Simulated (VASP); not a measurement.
# Tl3C in VASP: single point with PBEsol

Aim: the single point of Tl3C with PBEsol.

Program: VASP 6.6.1. These are calculated values, not measurements. Logs are shortened: lines on timing, memory, paths and dates and some standing lists are left out, and cuts for length are marked.

## Step 1: The cell of the first run

The cell holds a slab with vacuum, 4 atoms: a = 3.335 Å, b = 3.335 Å, c = 24.446 Å, α = 90.00°, β = 90.00°, γ = 109.47°.

## Step 2: Single point, PBEsol

Contents of INCAR:

```
  ALGO = Normal
  DIPOL = 0.5 0.5 0.500
  EDIFF = 1E-6
  ENCUT = 520
  GGA = PS
  IDIPOL = 3
  ISIF = 2
  ISMEAR = 0
  LASPH = True
  LCHARG = True
  LDIPOL = True
  LELF = True
  LREAL = False
  LVACPOTAV = True
  LVHAR = True
  LWAVE = False
  NBANDS = 30
  NELM = 100
  PREC = Accurate
  SIGMA = 0.1
```

Contents of KPOINTS:

```
k-points
0
Gamma
  9 9 1
```

Contents of POSCAR:

```
Tl3C
1.0
    3.3348130718      0.0000000000      0.0000000000
   -1.1116043573      3.1440919161      0.0000000000
    0.0000000000      0.0000000000     24.4457269424
Tl C
3 1
Direct
    0.5000000000      0.5000000000      0.3477090299
    0.0000000000      0.0000000000      0.4576042600
    0.5000000000      0.5000000000      0.5674838950
    0.5000000000      1.0000000000      0.6255693686
```

Potentials or basis: VASP PAW PBE potentials, release 64 (Tl_d, C).

Run with:

```console
cat potpaw_PBE.64/Tl_d/POTCAR potpaw_PBE.64/C/POTCAR > POTCAR
mpirun -np 1 vasp_std > vasp.out
```

OUTCAR:

```text
EDIFF = 1E-6
   ENCUT = 520
   GGA = PS
   ISIF = 2
   ISMEAR = 0
   LASPH = True
   LREAL = False
   NELM = 100
   PREC = Accurate

 ion  position               nearest neighbor table
   1  0.500  0.500  0.348-   2 3.31   2 3.31   2 3.83   2 3.83
   2  0.000  0.000  0.458-   3 3.30   3 3.30   1 3.31   1 3.31   3 3.82   3 3.82   1 3.83   1 3.83

   3  0.500  0.500  0.567-   4 2.19   4 2.19   2 3.30   2 3.30   2 3.82   2 3.82
   4  0.500  0.000  0.626-   3 2.19   3 2.19

  LATTYP: Found a base centered orthorhombic cell.
 ALAT       =     3.8507104494
 B/A-ratio  =     1.4142135624
 C/A-ratio  =     6.3483679865

  Lattice vectors:

 A1 = (   3.3348130718,   0.0000000000,   0.0000000000)
 A2 = (  -1.1116043573,   3.1440919161,   0.0000000000)
 A3 = (   0.0000000000,   0.0000000000,  24.4457269424)

Analysis of symmetry for initial positions (statically):
=====================================================================
 Subroutine PRICEL returns:
 Original cell was already a primitive cell.

 Routine SETGRP: Setting up the symmetry group for a
 base centered orthorhombic supercell.

 Subroutine GETGRP returns: Found  2 space group operations
 (whereof  2 operations were pure point group operations)
 out of a pool of  8 trial point group operations.

The static configuration has the point symmetry C_2 .

Analysis of symmetry for dynamics (positions and initial velocities):
=====================================================================
 Subroutine PRICEL returns:
 Original cell was already a primitive cell.

 Routine SETGRP: Setting up the symmetry group for a
 base centered orthorhombic supercell.

 Subroutine GETGRP returns: Found  2 space group operations
 (whereof  2 operations were pure point group operations)
 out of a pool of  8 trial point group operations.

The dynamic configuration has the point symmetry C_2 .

 Subroutine INISYM returns: Found  2 space group operations
 (whereof  2 operations are pure point group operations),
 and found     1 'primitive' translations

----------------------------------------------------------------------------------------

                                     Primitive cell

  volume of cell :     256.3124

  direct lattice vectors                    reciprocal lattice vectors
     3.334813072  0.000000000  0.000000000     0.299866883  0.106018953  0.000000000
    -1.111604357  3.144091916  0.000000000     0.000000000  0.318056859  0.000000000
     0.000000000  0.000000000 24.445726942     0.000000000  0.000000000  0.040906945

  length of vectors
     3.334813072  3.334813072 24.445726942     0.318056859  0.318056859  0.040906945

  position of ions in fractional coordinates (direct lattice)
     0.500000000  0.500000000  0.347709030
     0.000000000  0.000000000  0.457604260
     0.500000000  0.500000000  0.567483895
     0.500000000  0.000000000  0.625569369

  ion indices of the primitive-cell ions
   primitive index   ion index
                 1           1
                 2           2
                 3           3
                 4           4

----------------------------------------------------------------------------------------

 KPOINTS: k-points

Automatic generation of k-mesh.
 Grid dimensions read from file:
 generate k-points for:    9    9    1

 Generating k-lattice:

  Cartesian coordinates                     Fractional coordinates (reciprocal lattice)
     0.033318543  0.011779884  0.000000000     0.111111111 -0.000000000  0.000000000
     0.000000000  0.035339651  0.000000000     0.000000000  0.111111111  0.000000000
     0.000000000  0.000000000  0.040906945     0.000000000  0.000000000  1.000000000

  Length of vectors
     0.035339651  0.035339651  0.040906945

  Shift w.r.t. Gamma in fractional coordinates (k-lattice)
     0.000000000  0.000000000  0.000000000

 Subroutine IBZKPT returns following result:
 ===========================================

 Found     41 irreducible k-points:

 Following reciprocal coordinates:
            Coordinates               Weight
  0.000000  0.000000  0.000000      1.000000
  0.111111 -0.000000  0.000000      2.000000
  0.000000  0.111111  0.000000      2.000000
  0.222222 -0.000000  0.000000      2.000000
  0.000000  0.222222  0.000000      2.000000
  0.333333 -0.000000  0.000000      2.000000
[... 16 lines left out ...]
 -0.111111  0.111111  0.000000      2.000000
  0.222222  0.222222  0.000000      2.000000
 [... further k-points ...]
   k-points           NKPTS =     41   k-points in BZ     NKDIM =     41   number of bands    NBANDS=     30
   number of dos      NEDOS =    301   number of ions     NIONS =      4
   total plane-waves  NPLWV = 150528
   dimension x,y,z NGX =    28 NGY =   28 NGZ =  192
   dimension x,y,z NGXF=    56 NGYF=   56 NGZF=  384
   ions per type =               3   1
   NGX,Y,Z   is equivalent  to a cutoff of  13.96, 13.96, 13.06 a.u.
   NGXF,Y,Z  is equivalent  to a cutoff of  27.92, 27.92, 26.11 a.u.
 SYSTEM =  unknown system
   PREC   = accura    normal or accurate (medium, high low for compatibility)
   ISTART =      0    job   : 0-new  1-cont  2-samecut
   ICHARG =      2    charge: 1-file 2-atom 10-const
   ISPIN  =      1    spin polarized calculation?
   LNONCOLLINEAR =      F non collinear calculations
   LSORBIT =      F    spin-orbit coupling
   LASPH  =      T    aspherical Exc in radial PAW
   ENCUT  =  520.0 eV  38.22 Ry    6.18 a.u.   6.20  6.20 45.45*2*pi/ulx,y,z
   NELM   =    100;   NELMIN=  2; NELMDL= -5     # of ELM steps
   EDIFF  = 0.1E-05   stopping-criterion for ELM
   LREAL  =      F    real-space projection
   EDIFFG = 0.1E-04   stopping-criterion for IOM
   NSW    =      0    number of steps for IOM
   IBRION =     -1    ionic relax: 0-MD 1-quasi-New 2-CG
   NFREE  =      0    steps in history (QN), initial steepest desc. (CG)
   ISIF   =      2    stress and relaxation
   ISYM   =      2    0-nonsym 1-usesym 2-fastsym
   POTIM  = 0.5000    time-step for ionic-motion
   TEBEG  =    0.0;   TEEND  =   0.0 temperature during run
   PSTRESS=    0.0 pullay stress
   NELECT =      43.0000    total number of electrons
   NUPDOWN=      -1.0000    fix difference up-down
   EMIN   =  10.00;   EMAX   =-10.00  energy-range for DOS
   EFERMI =   0.00;   METHOD = LEGACY
   ISMEAR =     0;   SIGMA  =   0.10  broadening in eV -4-tet -1-fermi 0-gaus
   EFERMI_NEDOS =   21; number of points for ismear=-14 and -15
   IALGO  =     38    algorithm
   IMIX   =      4    mixing-type and parameters
     AMIX     =   0.40;   BMIX     =  1.00
     AMIX_MAG =   1.60;   BMIX_MAG =  1.00
  volume/ion in A,a.u.               =      64.08       432.42
  Fermi-wavevector in a.u.,A,eV,Ry     =   0.902903  1.706239 11.091929  0.815234
  Thomas-Fermi vector in A             =   2.026163
   LORBIT       =      0    0 simple, 1 ext, 2 COOP (PROOUT), +10 PAW based schemes
   GGA     = PS    functional components
   LHFCALC =     F    Hartree Fock is set to
   AEXX    =    0.0000 exact exchange contribution
   IVDW    =     0    specifies the selected vdW correction
   LEPSILON=     F    determine dielectric tensor
   LRPA    =     F    only Hartree local field effects (RPA)
 non-spin polarized calculation
 Gauss-broadening in eV      SIGMA  =   0.10
  energy-cutoff  :      520.00
  volume of cell :      256.31
 maximum number of plane-waves:      6931
 NGX is ok and might be reduce to    28
   NGX = 13   NGY = 13   NGZ = 91

 dipolmoment           0.000000      0.000000     -0.058312 electrons x Angstroem

 number of electron      43.0000001 magnetization

 dipolmoment           0.000000      0.000000      0.165833 electrons x Angstroem

 Free energy of the ion-electron system (eV)
  ---------------------------------------------------
  ext. energy  EPLUGINS =         0.00000000
  ---------------------------------------------------
  free energy    TOTEN  =       -11.23636915 eV

  energy without entropy =      -11.22316939  energy(sigma->0) =      -11.22976927

 E-fermi :  -0.9809     XC(G=0):  -4.4312

 val. band max:       -0.9866743848   @ k =  -0.4444   0.1111   0.0000
 cond. band min:      -0.9659434753   @ k =  -0.3333   0.3333   0.0000
 fundamental gap:      0.0207309094
 Fermi energy:        -0.9809354113

 k-point     1 :       0.0000    0.0000    0.0000
  band No.  band energies     occupation
      1     -13.6394      2.00000
      2     -12.8915      2.00000
      3     -12.8622      2.00000
      4     -12.7715      2.00000
      5     -12.7423      2.00000
      6     -12.6672      2.00000
[... 22 lines left out ...]
     29       5.8019      0.00000
     30       6.6016      0.00000

 k-point     2 :       0.1111   -0.0000    0.0000
  band No.  band energies     occupation
      1     -13.6287      2.00000
      2     -12.8801      2.00000
      3     -12.8097      2.00000
      4     -12.7735      2.00000
      5     -12.7044      2.00000
      6     -12.6669      2.00000
[... 22 lines left out ...]
     29       5.6085      0.00000
     30       6.0800      0.00000

 k-point     3 :       0.0000    0.1111    0.0000
  band No.  band energies     occupation
      1     -13.5779      2.00000
      2     -12.8762      2.00000
      3     -12.8141      2.00000
      4     -12.7682      2.00000
      5     -12.7213      2.00000
      6     -12.6625      2.00000
[... 22 lines left out ...]
     29       5.6743      0.00000
     30       6.0868      0.00000

 k-point     4 :       0.2222   -0.0000    0.0000
  band No.  band energies     occupation
      1     -13.6109      2.00000
      2     -12.8793      2.00000
      3     -12.8081      2.00000
      4     -12.7437      2.00000
      5     -12.6551      2.00000
      6     -12.6056      2.00000
[... 616 lines left out ...]
     29       5.6910      0.00000
     30       6.2053      0.00000

 k-point    23 :      -0.1111    0.1111    0.0000
  band No.  band energies     occupation
      1     -13.5627      2.00000
      2     -12.8085      2.00000
      3     -12.8021      2.00000
      4     -12.7073      2.00000
      5     -12.7002      2.00000
      6     -12.6779      2.00000
[... 22 lines left out ...]
     29       5.6823      0.00000
     30       6.0536      0.00000

 k-point    24 :       0.2222    0.2222    0.0000
  band No.  band energies     occupation
      1     -13.5122      2.00000
      2     -12.7841      2.00000
      3     -12.7505      2.00000
      4     -12.7034      2.00000
      5     -12.6625      2.00000
      6     -12.5739      2.00000
[... 22 lines left out ...]
     29       4.2987      0.00000
     30       5.0152      0.00000

 [... further k-points ...]

------------------------ aborting loop because EDIFF is reached ----------------------------------------

  FORCE on cell =-STRESS in cart. coord.  units (eV):
  Direction    XX          YY          ZZ          XY          YZ          ZX
  --------------------------------------------------------------------------------------
  -------------------------------------------------------------------------------------
  Total       -0.9095912      1.9902975     -0.0158201     -1.0669805      0.0000000      0.0000000
  in kB       -5.6857421     12.4411032     -0.0988897     -6.6695630      0.0000000      0.0000000
  external PRESSURE =       2.2188238 kB  Pullay stress =       0.0000000 kB

 VOLUME and BASIS-vectors are now :
 -----------------------------------------------------------------------------
  energy-cutoff  :      520.00
  volume of cell :      256.31
      direct lattice vectors                 reciprocal lattice vectors
     3.334813072  0.000000000  0.000000000     0.299866883  0.106018953  0.000000000
    -1.111604357  3.144091916  0.000000000     0.000000000  0.318056859  0.000000000
     0.000000000  0.000000000 24.445726942     0.000000000  0.000000000  0.040906945

 POSITION                                       TOTAL-FORCE (eV/Angst)
 -----------------------------------------------------------------------------------
      1.11160      1.57205      8.50000         0.000000      0.000000     -0.005543
      0.00000      0.00000     11.18647        -0.000000      0.000000      0.001836
      1.11160      1.57205     13.87256        -0.000000      0.000000      0.002939
      1.66741      0.00000     15.29250         0.000000      0.000000      0.000768
 -----------------------------------------------------------------------------------
    total drift:                                0.000000     -0.000000      0.000152

  FREE ENERGIE OF THE ION-ELECTRON SYSTEM (eV)
  ---------------------------------------------------
  free  energy   TOTEN  =       -11.2363691496 eV

  energy  without entropy=      -11.2231693919  energy(sigma->0) =      -11.22976927

 vacuum level on the upper side and lower side of the slab         5.500         2.639
```

It took 16 min on 1 thread of AMD EPYC 7R13, shared host; peak memory 0.56 GiB.

Results:

```
Free energy            : -11.2364 eV
Largest force          : 0.006 eV/Å
Band gap on the k mesh : zero (an odd number of electrons rules out a gap without spin polarisation)
```

Forces in eV/Å, atoms in the order of the input:
```
Tl   0.000  0.000 -0.006
Tl   0.000  0.000  0.002
Tl   0.000  0.000  0.003
C    0.000  0.000  0.001
```

Levels at points of the mesh, in eV from the Fermi level:
| k point | band 17 | band 18 | band 19 | band 20 | band 21 | band 22 | band 23 | band 24 | band 25 | band 26 |
| --- | --- | --- | --- | --- | --- | --- | --- | --- | --- | --- |
| (0.00, 0.00, 0.00) | -9.50 | -7.47 | -4.62 | -1.14 | 0.63 | 1.04 | 1.05 | 3.23 | 4.28 | 5.38 |

Caveat: the PAW data sets were made with another functional, which shifts forces and pressure a little; spin-orbit coupling is left out, which moves the levels of the heavy elements.

The gap in the log of VASP goes by the Fermi energy; the results here count the filled bands.